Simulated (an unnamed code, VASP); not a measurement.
# Cross-check of TlNi2S2 between VASP and the unnamed code

Aim: how closely do two programs agree when they are given the same cell, functional and k mesh? Of the first pair: The two relaxations start from unlike cells of this crystal (the structure described is the unnamed code's start), so only their ends are compared.

Calculated with the unnamed code; plane waves, with VASP 6.6.1 beside it; LDA.

**1. The starting structure**

The structure is tetragonal, space group I4/mmm (No. 139). Conventional cell: a = 3.792 Å, b = 3.792 Å, c = 12.770 Å, α = 90.00°, β = 90.00°, γ = 90.00°. Nearest to Tl lie 8 S at 3.22 Å. Ni has 4 S at 2.36 Å nearest. S has 4 Ni at 2.36 Å and 4 Tl at 3.22 Å nearest. Farther neighbours and most contacts between anions are not listed.

**2. The unnamed code: relaxation of cell and atoms, LDA**

The unnamed code runs on its default PAW (the set named soft_2) files.

The relaxed volume is the usual yardstick between codes: in a stiff, nearly cubic crystal its relative difference is about their pressure difference at one cell divided by the bulk modulus.

input.yaml

```yaml
crystal:
  lattice:
    - [-1.896, 1.896, 6.385]
    - [1.896, -1.896, 6.385]
    - [1.896, 1.896, -6.385]
  atoms:
    - { symbol: Tl, position: [0.0, 0.0, 0.0] }
    - { symbol: Ni, position: [0.75, 0.25, 0.5] }
    - { symbol: Ni, position: [0.25, 0.75, 0.5] }
    - { symbol: S, position: [0.36, 0.36, 0.0] }
    - { symbol: S, position: [0.64, 0.64, 0.0] }
kpoints:
  mp_grid: { grid: [12, 12, 12] }
hamiltonian:
  xc: lda
scf:
  occupations: { method: methfessel_paxton, width: 0.25 }
output:
  forces: true
  stress: true
  eigenvalues: true
  write_density: true
  write_potential: true
  elf: true
  volumetric_format: npy
relax:
  adjacent_minimum: "off"
  f_tol: 0.005
  max_steps: 60
  cell: { stress_tol: 0.03 }
```

Run with:

```sh
$ dft run input.yaml --threads 4 --pin off --max-ram 16384MiB --backend cpu --events-out ev --progress --plain --runs-dir out
```

Numbers of over 12 decimals in the logs are rounded to 6 here.

Output:

```text
basis.fft_grid_basis auto: the FFT boxes are laid along the combinations [[1, -1, 0], [0, 1, 0], [1, 0, 1]] of the cell's own vectors, 5.363, 6.925 and 3.792 Å long. The dense box has 36×48×27 points. Along the cell's own vectors, as sized, it would have 48×48×48, 2.37 times as many. Of the 16 symmetry operations that the crystal satisfies within crystal.symmetry.tolerance (time reversal apart; of a slab, those that  [...]
Engine: dft, aarch64-unknown-linux-gnu
Pseudopotentials: kind: paw
Pseudopotential: Tl, paw, valence charge 13, recommended cutoff 420 eV (normal), Tl.paw
Pseudopotential: Ni, paw, valence charge 18, recommended cutoff 420 eV (normal), Ni.paw
Pseudopotential: S, paw, valence charge 6, recommended cutoff 420 eV (normal), S.paw
Functional definition: SPW92
  exchange = slater_x
  correlation = pw_c
Crystal: 5 atoms, lattice volume = 91.812 Å³
Basis set: ecut = 420 eV, 1817 PW (Γ), FFT grids on a1−a2, a2, a1+a3
Bands: 37, of which v1, the nominal top of the filled ones, is band 31 counted from 1 (30 counted from 0)
Symmetry: 16 space group operations
Space group: I4/mmm (ITA 139), of the structure as read, at distance tolerance 4.5e-5 Å
k-points: 163 of 1728
Non-local potential: Tl, projectors of the file, l = 0: 2, l = 1: 2, l = 2: 2, l = 3: 1
Non-local potential: Ni, projectors of the file, l = 0: 3, l = 1: 2, l = 2: 3, l = 3: 1
Non-local potential: S, projectors of the file, l = 0: 2, l = 1: 2, l = 2: 2
PAW form: soft (Blöchl's): semilocal exchange-correlation on the pseudo side does not see the compensation charge
PAW frozen core: Tl, regenerated for the run's functional, and the local potential with it (the file was generated under x = pbe(κ = 0.804, μ = 0.219515), c = pbe(β = 0.066725))
PAW frozen core: Ni, regenerated for the run's functional, and the local potential with it (the file was generated under x = pbe(κ = 0.804, μ = 0.219515), c = pbe(β = 0.066725))
PAW frozen core: S, regenerated for the run's functional, and the local potential with it (the file was generated under x = pbe(κ = 0.804, μ = 0.219515), c = pbe(β = 0.066725))
PAW one-centre angular grid: Tl, 590 points (default); XC on 64 Gauss nodes
PAW one-centre angular grid: Ni, 590 points (default); XC on 64 Gauss nodes
PAW one-centre angular grid: S, 110 points (default); XC on 64 Gauss nodes
Initial density: superposition of atomic densities (neutral atoms: chi_scale 0, normalization atom), corrected by the library's trained network
Initial wavefunctions: pseudopotential atomic-orbital guess
Functional: x = slater, c = lda
SCF iter   1: F=—  HF=-24433.578202 eV  |F-HF|=—  |Δ(HF+E_count)|=         —  Δρ=9.70e-3  dr2=5.99e-2  ethr=1.77e-3  ⟨swp⟩=5.2  Hψ=22162  notcnv=0
preconditioner: auto → Kerker (q_TF=auto, 2.549 Å⁻¹)  [metal: Δε(μ)=0.001 eV  Ē_g=8.763 eV  σ=0.250 eV  W_gap=0.00  n_scr=32 (ndim 8)  ℏωp=26.0 eV  f_vac=0.000  D(μ)=6.68/eV (n_scr^D=62)]
SCF iter   2: F=—  HF=-24433.563232 eV  |F-HF|=—  |Δ(HF+E_count)|=   1.50e-2  S|Δr|=    0.00e0  Δρ=4.05e-3  dr2=2.00e-2  ethr=9.82e-5  ⟨swp⟩=2.8  Hψ=12469  notcnv=0
SCF iter   3: F=—  HF=-24433.558306 eV  |F-HF|=—  |Δ(HF+E_count)|=   4.93e-3  S|Δr|=    0.00e0  Δρ=1.45e-3  dr2=3.12e-3  ethr=3.27e-5  ⟨swp⟩=2.0  Hψ=6916  notcnv=0
SCF iter   4: F=—  HF=-24433.557458 eV  |F-HF|=—  |Δ(HF+E_count)|=   8.48e-4  S|Δr|=    0.00e0  Δρ=3.40e-4  dr2=2.22e-4  ethr=5.12e-6  ⟨swp⟩=2.0  Hψ=7314  notcnv=0
SCF iter   5: F=—  HF=-24433.557408 eV  |F-HF|=—  |Δ(HF+E_count)|=   4.99e-5  S|Δr|=    0.00e0  Δρ=1.30e-4  dr2=4.46e-5  ethr=3.64e-7  ⟨swp⟩=2.2  Hψ=7585  notcnv=0
SCF iter   6: F=—  HF=-24433.557404 eV  |F-HF|=—  |Δ(HF+E_count)|=   3.94e-6  S|Δr|=    0.00e0  Δρ=6.75e-5  dr2=8.12e-6  ethr=7.30e-8  ⟨swp⟩=1.3  Hψ=5921  notcnv=0
SCF iter   7: F=—  HF=-24433.557403 eV  |F-HF|=—  |Δ(HF+E_count)|=   1.10e-6  S|Δr|=    0.00e0  Δρ=1.12e-5  dr2=8.95e-8  ethr=1.64e-10  ⟨swp⟩=11.2  Hψ=46710  notcnv=0
SCF iter   8: F=-24433.557403 eV  HF=-24433.557403 eV  |F-HF|=1.87e-8  |Δ(HF+E_count)|=   2.11e-8  S|Δr|=    0.00e0  Δρ=6.34e-6  dr2=3.74e-8  ethr=1.47e-10  ⟨swp⟩=7.2  Hψ=37437  notcnv=0
SCF 1 converged in 8 iterations: F = -24433.557403 eV  dr2 = 3.74e-8
[...]
SCF iter   4: F=—  HF=-24434.331265 eV  |F-HF|=—  |Δ(HF+E_count)|=   7.23e-6  S|Δr|=    0.00e0  Δρ=3.51e-5  dr2=3.09e-6  ethr=3.74e-8  ⟨swp⟩=1.5  Hψ=6208  notcnv=0
SCF iter   5: F=—  HF=-24434.331265 eV  |F-HF|=—  |Δ(HF+E_count)|=   8.74e-7  S|Δr|=    0.00e0  Δρ=8.90e-6  dr2=1.16e-7  ethr=5.07e-9  ⟨swp⟩=2.1  Hψ=8295  notcnv=0
SCF iter   6: F=-24434.331265 eV  HF=-24434.331265 eV  |F-HF|=9.67e-9  |Δ(HF+E_count)|=   4.78e-9  S|Δr|=    0.00e0  Δρ=3.02e-6  dr2=1.43e-8  ethr=4.36e-11  ⟨swp⟩=7.6  Hψ=38521  notcnv=0
SCF 7 converged in 6 iterations: F = -24434.331265 eV  dr2 = 1.43e-8
relax step   7: F+E_penalty+E_count = -24434.33126453 eV  Δ(F+E_penalty+E_count) = -1.664e-4 eV  max|allowed force component| = 6.121e-3 eV/Å  Δτ_max = 0.0001 Å  P = +0.007 GPa  Ω = 83.504 Å³  energy of the carried Pulay correction = +2.012e-3 eV  (6 SCF iters, dr2 threshold 2.66e-8 eV, accepted)
[...]
relax step   8: F+E_penalty+E_count = -24434.33128356 eV  Δ(F+E_penalty+E_count) = -1.903e-5 eV  max|allowed force component| = 2.124e-4 eV/Å  Δτ_max = 0.0009 Å  P = +0.007 GPa  Ω = 83.466 Å³  energy of the carried Pulay correction = +2.022e-3 eV  (7 SCF iters, dr2 threshold 2.34e-9 eV, accepted)
[...]
relax step   9: F+E_penalty+E_count = -24434.32919274 eV  Δ(F+E_penalty+E_count) = +2.091e-3 eV  max|allowed force component| = 7.224e-4 eV/Å  Δτ_max = 0.0000 Å  P = +0.009 GPa  Ω = 83.466 Å³  stress off target by 1.05e-2 GPa  SCF on the basis re-selected at this cell (its energy is not comparable with the rows above)  (7 SCF iters)
basis re-selected at this cell: Δ(F+E_penalty+E_count) = +2.091e-3 eV, ΔP = +0.002 GPa vs the last step (what re-selecting the basis moved, of the pressure what is left beyond the Pulay correction that the steps carried, after the strain that the cell walked since its last selection, with what the two solves' SCF thresholds leave and, on support functions, any second-order correction that the steps lacked; it is no measure of the basis error at this ecutwfc). The dense FFT grid was sized anew with the basis: this SCF ran on 36×48×25 points, the steps before it on 36×48×27, so part of this shift can come from that change (see relax.cell in the input reference). [rest of the remark cut]
SCF converged after 7 iterations
Stability not checked: this state was not tested for a lower state beside it, because cold or Methfessel-Paxton smearing, or corrected tetrahedra, fill the levels in a way that the test cannot read (fill_not_monotonic; see scf.lower_state_search)
Free energy (F): -24434.329193 eV
Harris-Foulkes:  -24434.329193 eV  (|F-HF|=7.28e-12)
Internal energy: -24434.334683 eV  (E = F + TS)
E sigma→0 (E₀):  -24434.330565 eV
Entropy (-TS):   0.005490 eV (1.098 meV/atom)
Fermi energy:    11.668359 eV
--- Per-component energies (eV) ---
  E_band       = -735.933282
  E_kinetic    = 1121.533764
  E_local      = -12049.591263  (includes V_loc(G=0)·N_el)
  E_nonlocal   = 1666.843635
  E_hartree    = 5206.203428
  E_xc         = -593.321190
  E_vxc        = -541.003011  (∫ρ·V_xc dr)
  E_paw        = -14136.962474  (= ΣΔE_a)
  E_vpaw       = -1346.123997  (= ΣTr[D̂ρ^β])
  E_aug_tail   = 0.000889  (compensation charges beyond the density's cutoff)
  E_ewald      = -5650.074547
  E_core_change = 1.033075  (= ΣΔE_core)
  E_smearing   = 0.005490  (= −TS)
  E_closure    = 0.000000  (closes the sum)
  Σ components = -24434.329193   (vs F -24434.329193, Δ=0.00e0)
--- Forces (eV/Å), atoms counted from 1 ---
  atom   1  Tl    -0.00000000     0.00000000    -0.00000000
  atom   2  Ni     0.00000000    -0.00000000     0.00000000
  atom   3  Ni     0.00000000    -0.00000000     0.00000000
  atom   4  S      0.00000000     0.00000000     0.00072236
  atom   5  S     -0.00000000     0.00000000    -0.00072236
  max |Σ_I F_I| component: 8.67e-18 eV/Å
--- Stress (GPa, compression-positive) ---
        0.010500      -0.000000       0.000000
       -0.000000       0.010500       0.000000
        0.000000       0.000000       0.006531
  P = ⅓ Tr σ = 0.0092 GPa (0.092 kbar)
--- Band table (eV; the first three rows and the last of 163) ---
  k-point 0: bands = [... 27 lower, 10.5211, 10.9913, 12.2830, 12.3119, 12.3119, 13.7233, 16.0811, 16.6083, ... 2 higher]
  k-point 1: bands = [... 27 lower, 10.3266, 11.0930, 12.0404, 12.2831, 12.5094, 14.1042, 16.2525, 16.4742, ... 2 higher]
  k-point 2: bands = [... 27 lower, 10.0175, 11.1875, 11.4323, 12.1407, 12.6240, 14.9526, 15.5383, 16.0404, ... 2 higher]
  k-point 162: bands = [... 27 lower, 10.4200, 10.9913, 11.9596, 12.7002, 12.7002, 12.9755, 15.9700, 15.9977, ... 2 higher]
--- Relaxed structure (8 steps of the walk, 8 accepted, 1 SCFs on fresh bases) ---
  F+E_penalty+E_count = -24434.32919274 eV   max|allowed force component| = 7.224e-4 eV/Å   (the final SCF, on the basis selected at the relaxed cell)
  cell:  # Å, volume = 83.4661 Å³
    - [-1.832416, 1.832416, 6.214445]
    - [1.832416, -1.832416, 6.214445]
    - [1.832416, 1.832416, -6.214445]
  atoms:
    - { symbol: Tl, position: [-7.60299957291127e-19, -7.602999572911276e-19, 0] }
    - { symbol: Ni, position: [0.75, 0.25, 0.5] }
    - { symbol: Ni, position: [0.25, 0.75, 0.5] }
    - { symbol: S, position: [0.347144, 0.347144, 0] }
    - { symbol: S, position: [0.652856, 0.652856, 0] }
```

Wall time 76 s (4 threads of Arm Neoverse V2, shared host); peak memory 0.72 GiB.

(Part 1 of 2 ends here.)

[Lines on the potential files, build, host, timing and source positions are cut from VASP's logs without a mark.]

[Logs are printed without paths, hosts, clocks, repeated set-up lines and the standing remarks that a program may print on its own settings, such as how far it seeks lower states.]

[Hosts, paths, dates, database ids (printed as entryN), source tags and the programs' standing remarks are cut or masked in the printed files.]

[VASP runs that did not converge can be left out without a line of their own.]
